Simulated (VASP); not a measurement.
# RbBi2 (Fd-3m) in VASP: a series of runs

The runs below take RbBi2 through relaxation of cell and atoms, with PBEsol.

All numbers are computed with VASP 6.6.1; they aren't measurements. Logs are shortened: lines on timing, memory, paths and dates and some standing lists are left out, and cuts for length are marked.

## 1. The crystal as given

The structure is cubic, space group Fd-3m (No. 227). Conventional cell: a = 9.603 Å, b = 9.603 Å, c = 9.603 Å, α = 90.00°, β = 90.00°, γ = 90.00°. Around Rb (site symmetry -43m) lie 12 Bi at 3.98 Å and 4 Rb at 4.16 Å. Bi (site symmetry -3m) is surrounded by 6 Bi at 3.40 Å.

The cell is a database's computed one.

## 2. Relaxation of cell and atoms, PBEsol

The input, INCAR:

```
PREC     = Accurate       # precision mode
ENCUT    = 600            # plane-wave cutoff, eV
EDIFF    = 1E-6           # SCF threshold, eV
ISMEAR   = 1              # smearing method
SIGMA    = 0.1            # smearing width, eV
LREAL    = F              # projectors in reciprocal space
LASPH    = T              # aspherical terms in the spheres
NELM     = 80             # most SCF steps
ALGO     = Normal         # electronic algorithm
ISIF     = 3              # what is computed and relaxed
LWAVE    = F              # write WAVECAR
LCHARG   = F              # write CHGCAR
GGA      = PS             # functional
IBRION   = 2              # ionic algorithm
NSW      = 90             # ionic steps
EDIFFG   = -0.01          # ionic threshold
KPAR     = 4
```

The input, KPOINTS:

```
regular mesh
0
Gamma
  8 8 8
```

The input, POSCAR:

```
RbBi2
1.0
    0.0000000000      4.8013942094      4.8013942094
    4.8013942094      0.0000000000      4.8013942094
    4.8013942094      4.8013942094      0.0000000000
Rb Bi
2 4
Direct
    0.5000000000      0.5000000000      0.5000000000
    0.7500000000      0.7500000000      0.7500000000
    0.6250000000      0.1250000000      0.1250000000
    0.1250000000      0.1250000000      0.1250000000
    0.1250000000      0.1250000000      0.6250000000
    0.1250000000      0.6250000000      0.1250000000
```

Potentials or basis: VASP PAW PBE potentials, release 64 (Rb_sv, Bi_d).

Launch:

```sh
$ cat potpaw_PBE.64/Rb_sv/POTCAR potpaw_PBE.64/Bi_d/POTCAR > POTCAR
$ mpirun -np 4 vasp_std > vasp.out
```

OUTCAR:

```text
PREC = Accurate
   ENCUT = 600
   EDIFF = 1E-6
   ISMEAR = 1
   LREAL = F
   LASPH = T
   NELM = 80
   ISIF = 3
   GGA = PS
   IBRION = 2
   NSW = 90
   EDIFFG = -0.01

 ion  position               nearest neighbor table
   1  0.500  0.500  0.500-   4 3.98   4 3.98   4 3.98   3 3.98   5 3.98   6 3.98   3 3.98   6 3.98
                             6 3.98   3 3.98   5 3.98   5 3.98   2 4.16   2 4.16   2 4.16   2 4.16
   2  0.750  0.750  0.750-   3 3.98   5 3.98   6 3.98   4 3.98   4 3.98   4 3.98   3 3.98   3 3.98
                             5 3.98   6 3.98   5 3.98   6 3.98   1 4.16   1 4.16   1 4.16   1 4.16
   3  0.625  0.125  0.125-   4 3.40   5 3.40   6 3.40   4 3.40   5 3.40   6 3.40   1 3.98   2 3.98
                             2 3.98   1 3.98   2 3.98   1 3.98
   4  0.125  0.125  0.125-   3 3.40   5 3.40   6 3.40   5 3.40   6 3.40   3 3.40   1 3.98   2 3.98
                             1 3.98   2 3.98   1 3.98   2 3.98
   5  0.125  0.125  0.625-   4 3.40   3 3.40   4 3.40   6 3.40   6 3.40   3 3.40   1 3.98   2 3.98
                             1 3.98   2 3.98   1 3.98   2 3.98
   6  0.125  0.625  0.125-   4 3.40   5 3.40   3 3.40   4 3.40   5 3.40   3 3.40   1 3.98   2 3.98
                             1 3.98   2 3.98   1 3.98   2 3.98

  LATTYP: Found a face centered cubic cell.
 ALAT       =     9.6027884188

  Lattice vectors:

 A1 = (   0.0000000000,   4.8013942094,   4.8013942094)
 A2 = (   4.8013942094,   0.0000000000,   4.8013942094)
 A3 = (   4.8013942094,   4.8013942094,   0.0000000000)

Analysis of symmetry for initial positions (statically):
=====================================================================
 Subroutine PRICEL returns:
 Original cell was already a primitive cell.

 Routine SETGRP: Setting up the symmetry group for a
 face centered cubic supercell.

 Subroutine GETGRP returns: Found 48 space group operations
 (whereof 24 operations were pure point group operations)
 out of a pool of 48 trial point group operations.

The static configuration has the point symmetry T_d .
 The point group associated with its full space group is O_h .

Analysis of symmetry for dynamics (positions and initial velocities):
=====================================================================
 Subroutine PRICEL returns:
 Original cell was already a primitive cell.

 Routine SETGRP: Setting up the symmetry group for a
 face centered cubic supercell.

 Subroutine GETGRP returns: Found 48 space group operations
 (whereof 24 operations were pure point group operations)
 out of a pool of 48 trial point group operations.

The dynamic configuration has the point symmetry T_d .
 The point group associated with its full space group is O_h .

 Subroutine INISYM returns: Found 48 space group operations
 (whereof 24 operations are pure point group operations),
 and found     1 'primitive' translations

----------------------------------------------------------------------------------------

                                     Primitive cell

  volume of cell :     221.3768

  direct lattice vectors                    reciprocal lattice vectors
     0.000000000  4.801394209  4.801394209    -0.104136419  0.104136419  0.104136419
     4.801394209  0.000000000  4.801394209     0.104136419 -0.104136419  0.104136419
     4.801394209  4.801394209  0.000000000     0.104136419  0.104136419 -0.104136419

  length of vectors
     6.790196809  6.790196809  6.790196809     0.180369569  0.180369569  0.180369569

  position of ions in fractional coordinates (direct lattice)
     0.500000000  0.500000000  0.500000000
     0.750000000  0.750000000  0.750000000
     0.625000000  0.125000000  0.125000000
     0.125000000  0.125000000  0.125000000
     0.125000000  0.125000000  0.625000000
     0.125000000  0.625000000  0.125000000

  ion indices of the primitive-cell ions
   primitive index   ion index
                 1           1
                 2           2
                 3           3
                 4           4
                 5           5
                 6           6

----------------------------------------------------------------------------------------

 KPOINTS: regular mesh

Automatic generation of k-mesh.
[... 69 lines left out ...]
   NSW    =     90    number of steps for IOM
   IBRION =      2    ionic relax: 0-MD 1-quasi-New 2-CG
   NFREE  =      1    steps in history (QN), initial steepest desc. (CG)
   ISIF   =      3    stress and relaxation
   ISYM   =      2    0-nonsym 1-usesym 2-fastsym
   POTIM  = 0.5000    time-step for ionic-motion
   TEBEG  =    0.0;   TEEND  =   0.0 temperature during run
   PSTRESS=    0.0 pullay stress
   NELECT =      78.0000    total number of electrons
   NUPDOWN=      -1.0000    fix difference up-down
   EMIN   =  10.00;   EMAX   =-10.00  energy-range for DOS
   EFERMI =   0.00;   METHOD = LEGACY
   ISMEAR =     1;   SIGMA  =   0.10  broadening in eV -4-tet -1-fermi 0-gaus
   EFERMI_NEDOS =   21; number of points for ismear=-14 and -15
   IALGO  =     38    algorithm
   IMIX   =      4    mixing-type and parameters
     AMIX     =   0.40;   BMIX     =  1.00
     AMIX_MAG =   1.60;   BMIX_MAG =  1.00
  volume/ion in A,a.u.               =      36.90       248.99
  Fermi-wavevector in a.u.,A,eV,Ry     =   1.156278  2.185049 18.190707  1.336979
  Thomas-Fermi vector in A             =   2.292900
   LORBIT       =      0    0 simple, 1 ext, 2 COOP (PROOUT), +10 PAW based schemes
   GGA     = PS    functional components
   LHFCALC =     F    Hartree Fock is set to
   AEXX    =    0.0000 exact exchange contribution
   IVDW    =     0    specifies the selected vdW correction
   LEPSILON=     F    determine dielectric tensor
   LRPA    =     F    only Hartree local field effects (RPA)
 conjugate gradient relaxation of ions
 non-spin polarized calculation
 Methfessel and Paxton  Order N= 1 SIGMA  =   0.10
  energy-cutoff  :      600.00
  volume of cell :      221.38
 maximum number of plane-waves:      7435
   NGX = 27   NGY = 27   NGZ = 27

--------------------------------------- Ionic step        1  -------------------------------------------

 number of electron      77.9999989 magnetization

 Free energy of the ion-electron system (eV)
  ---------------------------------------------------
  ext. energy  EPLUGINS =         0.00000000
  ---------------------------------------------------
  free energy    TOTEN  =       -21.23770235 eV

  energy without entropy =      -21.23925930  energy(sigma->0) =      -21.23822134

 E-fermi :   4.7195     XC(G=0):  -9.0631

 val. band max:        4.7068449442   @ k =  -0.3750   0.3750   0.0000
 cond. band min:       4.7649862632   @ k =  -0.3750   0.2500   0.0000
 fundamental gap:      0.0581413191
 Fermi energy:         4.7195486482

 k-point     1 :       0.0000    0.0000    0.0000
  band No.  band energies     occupation
      1     -23.0184      2.00000
      2     -22.9825      2.00000
      3     -18.2199      2.00000
      4     -18.1498      2.00000
      5     -18.1498      2.00000
      6     -18.1498      2.00000
[... 1165 lines left out ...]
     45       7.6861      0.00000
     46       8.0569      0.00000

 [... further k-points ...]

------------------------ aborting loop because EDIFF is reached ----------------------------------------

  FORCE on cell =-STRESS in cart. coord.  units (eV):
  Direction    XX          YY          ZZ          XY          YZ          ZX
  --------------------------------------------------------------------------------------
  -------------------------------------------------------------------------------------
  Total       -1.1738377     -1.1738377     -1.1738377     -0.0000000     -0.0000000     -0.0000000
  in kB       -8.4954535     -8.4954535     -8.4954535     -0.0000000     -0.0000000     -0.0000000
  external PRESSURE =      -8.4954535 kB  Pullay stress =       0.0000000 kB

 VOLUME and BASIS-vectors are now :
 -----------------------------------------------------------------------------
  energy-cutoff  :      600.00
  volume of cell :      221.38
      direct lattice vectors                 reciprocal lattice vectors
     0.000000000  4.801394209  4.801394209    -0.104136419  0.104136419  0.104136419
     4.801394209  0.000000000  4.801394209     0.104136419 -0.104136419  0.104136419
     4.801394209  4.801394209  0.000000000     0.104136419  0.104136419 -0.104136419

 POSITION                                       TOTAL-FORCE (eV/Angst)
 -----------------------------------------------------------------------------------
      4.80139      4.80139      4.80139         0.000000      0.000000      0.000000
      7.20209      7.20209      7.20209        -0.000000     -0.000000     -0.000000
      1.20035      3.60105      3.60105         0.000000      0.000000     -0.000000
      1.20035      1.20035      1.20035         0.000000     -0.000000     -0.000000
      3.60105      3.60105      1.20035        -0.000000      0.000000      0.000000
      3.60105      1.20035      3.60105         0.000000     -0.000000      0.000000
 -----------------------------------------------------------------------------------
    total drift:                                0.000000      0.000000      0.000000

  FREE ENERGIE OF THE ION-ELECTRON SYSTEM (eV)
  ---------------------------------------------------
  free  energy   TOTEN  =       -21.2377023546 eV

  energy  without entropy=      -21.2392592978  energy(sigma->0) =      -21.23822134

--------------------------------------- Ionic step        2  -------------------------------------------

 number of electron      77.9999983 magnetization

 Free energy of the ion-electron system (eV)
  ---------------------------------------------------
  ext. energy  EPLUGINS =         0.00000000
  ---------------------------------------------------
  free energy    TOTEN  =       -21.25400854 eV

  energy without entropy =      -21.25490550  energy(sigma->0) =      -21.25430753

 E-fermi :   4.9749     XC(G=0):  -9.1884

 val. band max:        4.9378652057   @ k =  -0.3750   0.2500   0.1250
 cond. band min:       4.9779154650   @ k =  -0.3750   0.3750   0.0000
 fundamental gap:      0.0400502594
 Fermi energy:         4.9748705120

 k-point     1 :       0.0000    0.0000    0.0000
  band No.  band energies     occupation
      1     -22.7711      2.00000
      2     -22.7305      2.00000
      3     -18.0072      2.00000
      4     -17.9303      2.00000
      5     -17.9303      2.00000
      6     -17.9303      2.00000
[... 1165 lines left out ...]
     45       8.0068      0.00000
     46       8.3204      0.00000

 [... further k-points ...]

------------------------ aborting loop because EDIFF is reached ----------------------------------------

  FORCE on cell =-STRESS in cart. coord.  units (eV):
  Direction    XX          YY          ZZ          XY          YZ          ZX
  --------------------------------------------------------------------------------------
  -------------------------------------------------------------------------------------
  Total        0.0501892      0.0501892      0.0501892      0.0000000      0.0000000      0.0000000
  in kB        0.3737177      0.3737177      0.3737177      0.0000000      0.0000000      0.0000000
  external PRESSURE =       0.3737177 kB  Pullay stress =       0.0000000 kB

 VOLUME and BASIS-vectors are now :
 -----------------------------------------------------------------------------
  energy-cutoff  :      600.00
  volume of cell :      215.17
      direct lattice vectors                 reciprocal lattice vectors
    -0.000000000  4.756077812  4.756077812    -0.105128642  0.105128642  0.105128642
     4.756077812  0.000000000  4.756077812     0.105128642 -0.105128642  0.105128642
     4.756077812  4.756077812  0.000000000     0.105128642  0.105128642 -0.105128642

 POSITION                                       TOTAL-FORCE (eV/Angst)
 -----------------------------------------------------------------------------------
      4.75608      4.75608      4.75608        -0.000000     -0.000000     -0.000000
      7.13412      7.13412      7.13412         0.000000      0.000000      0.000000
      1.18902      3.56706      3.56706        -0.000000     -0.000000      0.000000
      1.18902      1.18902      1.18902        -0.000000      0.000000      0.000000
      3.56706      3.56706      1.18902         0.000000     -0.000000     -0.000000
      3.56706      1.18902      3.56706        -0.000000      0.000000      0.000000
 -----------------------------------------------------------------------------------
    total drift:                                0.000000      0.000000      0.000000

  FREE ENERGIE OF THE ION-ELECTRON SYSTEM (eV)
  ---------------------------------------------------
  free  energy   TOTEN  =       -21.2540085384 eV

  energy  without entropy=      -21.2549055005  energy(sigma->0) =      -21.25430753

 reached required accuracy - stopping structural energy minimisation
```

Wall time 4.1 min (4 MPI ranks of Intel Xeon Platinum 8259CL at 2.50GHz (Skylake/Cascade Lake), shared host); peak memory 0.61 GiB.

What came out:

```
Free energy                            : -21.2540 eV
Relaxed volume                         : 35.86 Å³/atom
Relaxed cell                           : a = 6.726 Å, b = 6.726 Å, c = 6.726 Å, α = 60.00°, β = 60.00°, γ = 60.00°
Space group after relaxing (to 0.05 Å) : Fd-3m (No. 227)
Energy gained by relaxing              : 2.7 meV/atom
Ionic steps                            : 2
Pressure after relaxing                : 0.0 GPa
Band gap on the k mesh                 : none (metal or under the smearing width)
```

The path:
```tsv
step	energy change (eV)	largest force (eV/Å)	pressure (GPa)	volume (Å³)
1	0.0000	0.0000	-0.85	221.38
2	-0.0163	0.0000	0.04	215.17
```

Final structure:
```cif
data_structure
_symmetry_space_group_name_H-M 'P 1'
_symmetry_Int_Tables_number 1
_cell_length_a 6.7261
_cell_length_b 6.7261
_cell_length_c 6.7261
_cell_angle_alpha 60.000
_cell_angle_beta 60.000
_cell_angle_gamma 60.000
_cell_volume 215.17
loop_
_atom_site_label
_atom_site_type_symbol
_atom_site_fract_x
_atom_site_fract_y
_atom_site_fract_z
_atom_site_occupancy
Rb1 Rb 0.50000 0.50000 0.50000 1
Rb2 Rb 0.75000 0.75000 0.75000 1
Bi1 Bi 0.62500 0.12500 0.12500 1
Bi2 Bi 0.12500 0.12500 0.12500 1
Bi3 Bi 0.12500 0.12500 0.62500 1
Bi4 Bi 0.12500 0.62500 0.12500 1
```

Caveat: the PAW data sets were made with another functional, which shifts forces and pressure a little; spin-orbit coupling is left out, which moves the levels of the heavy elements.

(Continued in part 2 of 2.)
